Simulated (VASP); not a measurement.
# ZnNi (Pm-3m) in VASP: further runs

ZnNi is run at these levels: PBEsol; tasks: single point.

Program: VASP 6.6.1. These are calculated values, not measurements. Logs are shortened: lines on timing, memory, paths and dates and some standing lists are left out, and cuts for length are marked.

**1. The cell of the first run**

The structure is cubic, space group Pm-3m (No. 221). Conventional cell: a = 2.908 Å, b = 2.908 Å, c = 2.908 Å, α = 90.00°, β = 90.00°, γ = 90.00°. Within 3.3 Å of Zn (site symmetry m-3m) lie 8 Ni at 2.52 Å and 6 Zn at 2.91 Å. Ni (site symmetry m-3m) has 8 Zn at 2.52 Å and 6 Ni at 2.91 Å within 3.3 Å.

**2. Single point, PBEsol, collinear spin, ferromagnetic start**

INCAR reads:

```
SYSTEM = ZnNi
PREC     = Accurate       ! precision mode
ENCUT    = 520            ! plane-wave cutoff, eV
EDIFF    = 1E-6           ! SCF threshold, eV
ISMEAR   = -1             ! smearing method
SIGMA    = 0.05           ! smearing width, eV
LREAL    = .False.        ! projectors in reciprocal space
LASPH    = .True.         ! aspherical terms in the spheres
NELM     = 150            ! most SCF steps
ALGO     = Normal         ! electronic algorithm
ISIF     = 2              ! what is computed and relaxed
LWAVE    = .False.        ! write WAVECAR
LCHARG   = .True.         ! write CHGCAR
ISPIN    = 2              ! spin polarisation
MAGMOM   = 0 0 1.5 1.5    ! initial moments
LORBIT   = 11             ! projections on sites
LMAXMIX  = 4              ! l up to which the mixer works
GGA      = PS             ! functional
LELF     = .True.         ! ELF
LVHAR    = .True.       
NBANDS   = 34             ! bands
```

KPOINTS reads:

```
regular mesh
0
Gamma
  5 9 9
  0 0 0
```

POSCAR reads:

```
ZnNi
1.0
    5.8166000000      0.0000000000      0.0000000000
    0.0000000000      2.9083000000      0.0000000000
    0.0000000000      0.0000000000      2.9083000000
Zn Ni
2 2
Direct
    0.2500000000      0.5000000000      0.5000000000
    0.7500000000      0.5000000000      0.5000000000
    0.0000000000      0.0000000000      0.0000000000
    0.5000000000      0.0000000000      0.0000000000
```

Potentials or basis: VASP PAW PBE potentials, release 64 (Zn, Ni).

Started as:

```sh
cat potpaw_PBE.64/Zn/POTCAR potpaw_PBE.64/Ni/POTCAR > POTCAR
mpirun -np 1 vasp_std > vasp.out
```

OUTCAR:

```text
SYSTEM = ZnNi
   PREC = Accurate
   ENCUT = 520
   EDIFF = 1E-6
   ISMEAR = -1
   LREAL = .False.
   LASPH = .True.
   NELM = 150
   ISIF = 2
   ISPIN = 2
   LORBIT = 11
   GGA = PS

 ion  position               nearest neighbor table
   1  0.250  0.500  0.500-   3 2.52   4 2.52   3 2.52   4 2.52   3 2.52   4 2.52   3 2.52   4 2.52
                             2 2.91   2 2.91
   2  0.750  0.500  0.500-   3 2.52   4 2.52   3 2.52   4 2.52   3 2.52   4 2.52   3 2.52   4 2.52
                             1 2.91   1 2.91
   3  0.000  0.000  0.000-   1 2.52   2 2.52   1 2.52   2 2.52   1 2.52   2 2.52   1 2.52   2 2.52
                             4 2.91   4 2.91
   4  0.500  0.000  0.000-   1 2.52   2 2.52   1 2.52   2 2.52   1 2.52   2 2.52   1 2.52   2 2.52
                             3 2.91   3 2.91

  LATTYP: Found a simple tetragonal cell.
 ALAT       =     2.9083000000
 C/A-ratio  =     2.0000000000

  Lattice vectors:

 A1 = (   0.0000000000,   2.9083000000,   0.0000000000)
 A2 = (   0.0000000000,   0.0000000000,   2.9083000000)
 A3 = (   5.8166000000,   0.0000000000,   0.0000000000)

Analysis of symmetry for initial positions (statically):
=====================================================================
 Subroutine PRICEL returns following result:

  LATTYP: Found a simple cubic cell.
 ALAT       =     2.9083000000
[... 12 lines left out ...]
 Subroutine GETGRP returns: Found 16 space group operations
 (whereof 16 operations were pure point group operations)
 out of a pool of 16 trial point group operations.

The static configuration has the point symmetry D_4h.

Analysis of symmetry for dynamics (positions and initial velocities):
=====================================================================
 Subroutine PRICEL returns following result:

  LATTYP: Found a simple cubic cell.
 ALAT       =     2.9083000000
[... 12 lines left out ...]
 Subroutine GETGRP returns: Found 16 space group operations
 (whereof 16 operations were pure point group operations)
 out of a pool of 16 trial point group operations.

The dynamic configuration has the point symmetry D_4h.

Analysis of structural, dynamic, and magnetic symmetry:
=====================================================================
 Subroutine PRICEL returns following result:

  LATTYP: Found a simple cubic cell.
 ALAT       =     2.9083000000
[... 12 lines left out ...]
 Subroutine GETGRP returns: Found 16 space group operations
 (whereof 16 operations were pure point group operations)
 out of a pool of 16 trial point group operations.

The overall configuration has the point symmetry D_4h.

 Subroutine INISYM returns: Found 16 space group operations
 (whereof 16 operations are pure point group operations),
 and found     2 'primitive' translations

----------------------------------------------------------------------------------------

                                     Primitive cell

  volume of cell :      24.5990

  direct lattice vectors                    reciprocal lattice vectors
     2.908300000  0.000000000  0.000000000     0.343843482  0.000000000  0.000000000
     0.000000000  2.908300000  0.000000000     0.000000000  0.343843482  0.000000000
     0.000000000  0.000000000  2.908300000     0.000000000  0.000000000  0.343843482

  length of vectors
     2.908300000  2.908300000  2.908300000     0.343843482  0.343843482  0.343843482

  position of ions in fractional coordinates (direct lattice)
     0.500000000  0.500000000  0.500000000
     0.000000000  0.000000000  0.000000000

  ion indices of the primitive-cell ions
   primitive index   ion index
                 1           1
                 2           3

----------------------------------------------------------------------------------------

 KPOINTS: regular mesh

Automatic generation of k-mesh.
 Grid dimensions read from file:
 generate k-points for:    5    9    9

 Generating k-lattice:

  Cartesian coordinates                     Fractional coordinates (reciprocal lattice)
     0.034384348  0.000000000  0.000000000     0.200000000  0.000000000  0.000000000
     0.000000000  0.038204831  0.000000000     0.000000000  0.111111111  0.000000000
     0.000000000  0.000000000  0.038204831     0.000000000  0.000000000  0.111111111

  Length of vectors
     0.034384348  0.038204831  0.038204831

  Shift w.r.t. Gamma in fractional coordinates (k-lattice)
     0.000000000  0.000000000  0.000000000

 Subroutine IBZKPT returns following result:
 ===========================================

 Found     45 irreducible k-points:

 Following reciprocal coordinates:
            Coordinates               Weight
  0.000000  0.000000  0.000000      1.000000
  0.200000  0.000000  0.000000      2.000000
  0.400000  0.000000  0.000000      2.000000
  0.000000  0.111111  0.000000      4.000000
  0.200000  0.111111  0.000000      8.000000
  0.400000  0.111111  0.000000      8.000000
[... 16 lines left out ...]
  0.200000  0.333333  0.111111     16.000000
  0.400000  0.333333  0.111111     16.000000
 [... further k-points ...]
   k-points           NKPTS =     45   k-points in BZ     NKDIM =     45   number of bands    NBANDS=     34
   number of dos      NEDOS =    301   number of ions     NIONS =      4
   total plane-waves  NPLWV =  27648
   dimension x,y,z NGX =    48 NGY =   24 NGZ =   24
   dimension x,y,z NGXF=    96 NGYF=   48 NGZF=   48
   ions per type =               2   2
   NGX,Y,Z   is equivalent  to a cutoff of  13.72, 13.72, 13.72 a.u.
   NGXF,Y,Z  is equivalent  to a cutoff of  27.44, 27.44, 27.44 a.u.
 SYSTEM =  ZnNi
   PREC   = accura    normal or accurate (medium, high low for compatibility)
   ISTART =      0    job   : 0-new  1-cont  2-samecut
   ICHARG =      2    charge: 1-file 2-atom 10-const
   ISPIN  =      2    spin polarized calculation?
   LNONCOLLINEAR =      F non collinear calculations
   LSORBIT =      F    spin-orbit coupling
   LASPH  =      T    aspherical Exc in radial PAW
   ENCUT  =  520.0 eV  38.22 Ry    6.18 a.u.  10.82  5.41  5.41*2*pi/ulx,y,z
   NELM   =    150;   NELMIN=  2; NELMDL= -5     # of ELM steps
   EDIFF  = 0.1E-05   stopping-criterion for ELM
   LREAL  =      F    real-space projection
   EDIFFG = 0.1E-04   stopping-criterion for IOM
   NSW    =      0    number of steps for IOM
   IBRION =     -1    ionic relax: 0-MD 1-quasi-New 2-CG
   NFREE  =      0    steps in history (QN), initial steepest desc. (CG)
   ISIF   =      2    stress and relaxation
   ISYM   =      2    0-nonsym 1-usesym 2-fastsym
   POTIM  = 0.5000    time-step for ionic-motion
   TEBEG  =    0.0;   TEEND  =   0.0 temperature during run
   PSTRESS=    0.0 pullay stress
   NELECT =      44.0000    total number of electrons
   NUPDOWN=      -1.0000    fix difference up-down
   EMIN   =  10.00;   EMAX   =-10.00  energy-range for DOS
   EFERMI =   0.00;   METHOD = LEGACY
   ISMEAR =    -1;   SIGMA  =   0.05  broadening in eV -4-tet -1-fermi 0-gaus
   EFERMI_NEDOS =   21; number of points for ismear=-14 and -15
   IALGO  =     38    algorithm
   IMIX   =      4    mixing-type and parameters
     AMIX     =   0.40;   BMIX     =  1.00
     AMIX_MAG =   1.60;   BMIX_MAG =  1.00
  volume/ion in A,a.u.               =      12.30        83.00
  Fermi-wavevector in a.u.,A,eV,Ry     =   1.577284  2.980634 33.848905  2.487824
  Thomas-Fermi vector in A             =   2.677989
   LORBIT       =     11    0 simple, 1 ext, 2 COOP (PROOUT), +10 PAW based schemes
   GGA     = PS    functional components
   LHFCALC =     F    Hartree Fock is set to
   AEXX    =    0.0000 exact exchange contribution
   IVDW    =     0    specifies the selected vdW correction
   LEPSILON=     F    determine dielectric tensor
   LRPA    =     F    only Hartree local field effects (RPA)
 spin polarized calculation
  energy-cutoff  :      520.00
  volume of cell :       49.20
 maximum number of plane-waves:      1346
 NGX is ok and might be reduce to    48
   NGX = 21   NGY = 11   NGZ = 11

 number of electron      43.9999997 magnetization      -0.0080488

 number of electron      43.9999997 magnetization       0.0023448

 Free energy of the ion-electron system (eV)
  ---------------------------------------------------
  ext. energy  EPLUGINS =         0.00000000
  ---------------------------------------------------
  free energy    TOTEN  =       -16.39328499 eV

  energy without entropy =      -16.37150801  energy(sigma->0) =      -16.38239650

 E-fermi :   5.7386     XC(G=0): -12.7778

 val. band max:        5.7264767740   @ k =   0.0000   0.4444   0.3333
 cond. band min:       5.7416641627   @ k =   0.4000   0.4444   0.0000
 fundamental gap:      0.0151873887
 Fermi energy:         5.7386005069

 spin component 1

 k-point     1 :       0.0000    0.0000    0.0000
  band No.  band energies     occupation
      1      -4.2194      1.00000
      2      -1.7745      1.00000
      3      -1.7513      1.00000
      4      -1.7504      1.00000
      5      -1.5178      1.00000
      6      -1.1811      1.00000
[... 877 lines left out ...]
     33      22.0594      0.00000
     34      22.4842      0.00000

 [... further k-points ...]

 spin component 2

 k-point     1 :       0.0000    0.0000    0.0000
  band No.  band energies     occupation
      1      -4.2190      1.00000
      2      -1.7743      1.00000
      3      -1.7512      1.00000
      4      -1.7503      1.00000
      5      -1.5178      1.00000
      6      -1.1810      1.00000
[... 877 lines left out ...]
     33      22.0598      0.00000
     34      22.4847      0.00000

 [... further k-points ...]
[... 5 lines left out ...]
  --------------------------------------------------------------------------------------
  -------------------------------------------------------------------------------------
  Total       -2.9408645     -2.9190900     -2.9190900      0.0000000      0.0000000     -0.0000000
  in kB      -95.7718739    -95.0627685    -95.0627685      0.0000000      0.0000000     -0.0000000
  external PRESSURE =     -95.2991370 kB  Pullay stress =       0.0000000 kB

 VOLUME and BASIS-vectors are now :
 -----------------------------------------------------------------------------
  energy-cutoff  :      520.00
  volume of cell :       49.20
      direct lattice vectors                 reciprocal lattice vectors
     5.816600000  0.000000000  0.000000000     0.171921741  0.000000000  0.000000000
     0.000000000  2.908300000  0.000000000     0.000000000  0.343843482  0.000000000
     0.000000000  0.000000000  2.908300000     0.000000000  0.000000000  0.343843482

 POSITION                                       TOTAL-FORCE (eV/Angst)
 -----------------------------------------------------------------------------------
      1.45415      1.45415      1.45415        -0.000000     -0.000000     -0.000000
      4.36245      1.45415      1.45415        -0.000000     -0.000000     -0.000000
      0.00000      0.00000      0.00000         0.000000     -0.000000     -0.000000
      2.90830      0.00000      0.00000         0.000000      0.000000      0.000000
 -----------------------------------------------------------------------------------
    total drift:                                0.000000      0.000000      0.000000

  FREE ENERGIE OF THE ION-ELECTRON SYSTEM (eV)
  ---------------------------------------------------
  free  energy   TOTEN  =       -16.3932849932 eV

  energy  without entropy=      -16.3715080081  energy(sigma->0) =      -16.38239650

 total charge

# of ion       s       p       d       tot
------------------------------------------
    1        0.601   0.540   9.744  10.884
    2        0.601   0.540   9.744  10.884
    3        0.415   0.407   8.425   9.247
    4        0.415   0.407   8.425   9.247
--------------------------------------------------
tot          2.033   1.893  36.337  40.263

 magnetization (x)

# of ion       s       p       d       tot
------------------------------------------
    1       -0.000   0.000  -0.000   0.000
    2       -0.000   0.000  -0.000   0.000
    3        0.000   0.000   0.000   0.001
    4        0.000   0.000   0.000   0.001
--------------------------------------------------
tot          0.000   0.000   0.001   0.001
```

Wall time 4.2 min (1 thread of AMD EPYC 7R43 (Zen 3), shared host); peak memory 0.22 GiB.

Results:

| Property | Result |
| --- | --- |
| Free energy | -16.3933 eV |
| Pressure | -9.5 GPa |
| Band gap on the k mesh | zero (filled and empty bands overlap) |
| Net moment | 0.00 μB per cell |
| Valence electrons inside the program's atomic spheres | Zn 10.88; Ni 9.25 |

Caveat: the cell stands under tension; the PAW data sets were made with another functional, which shifts forces and pressure a little.

**3. Single point, PBEsol, collinear spin, antiferromagnetic start**

INCAR reads:

```
SYSTEM = ZnNi
PREC = Accurate
ENCUT = 520
EDIFF = 1E-7
ISMEAR = -1
SIGMA = 0.05
LREAL = .False.
LASPH = .True.
NELM = 150
ALGO = Normal
ISIF = 2
LWAVE = .False.
LCHARG = .False.
ISPIN = 2
MAGMOM = 0 0 1.5 -1.5
LORBIT = 11
LMAXMIX = 4
GGA = PS
NBANDS = 34
```

KPOINTS is that of step 2.

POSCAR is that of step 2.

Potentials or basis: VASP PAW PBE potentials, release 64 (Zn, Ni).

Started as:

```sh
cat potpaw_PBE.64/Zn/POTCAR potpaw_PBE.64/Ni/POTCAR > POTCAR
mpirun -np 1 vasp_std > vasp.out
```

Run time: 4.8 min. Hardware: 1 thread of AMD EPYC 7R43 (Zen 3), shared host; peak memory 0.22 GiB.

Results (log left out):

```
Free energy                                           : -16.3933 eV
Pressure                                              : -9.5 GPa
Band gap on the k mesh                                : zero (filled and empty bands overlap)
Net moment                                            : 0.00 μB per cell
Valence electrons inside the program's atomic spheres : Zn 10.88; Ni 9.25
```

Levels at points of the mesh, in eV from the Fermi level:
Spin up:
| k point | band 19 | band 20 | band 21 | band 22 | band 23 | band 24 | band 25 | band 26 |
| --- | --- | --- | --- | --- | --- | --- | --- | --- |
| (0.00, 0.00, 0.00) | -0.98 | -0.91 | -0.91 | -0.91 | -0.16 | 7.08 | 7.08 | 7.08 |
Spin down:
```csv
k point,band 20,band 21,band 22,band 23,band 24,band 25
"(0.00, 0.00, 0.00)",-0.91,-0.91,-0.91,-0.16,7.08,7.08
```

Caveat: the cell stands under tension; the PAW data sets were made with another functional, which shifts forces and pressure a little.
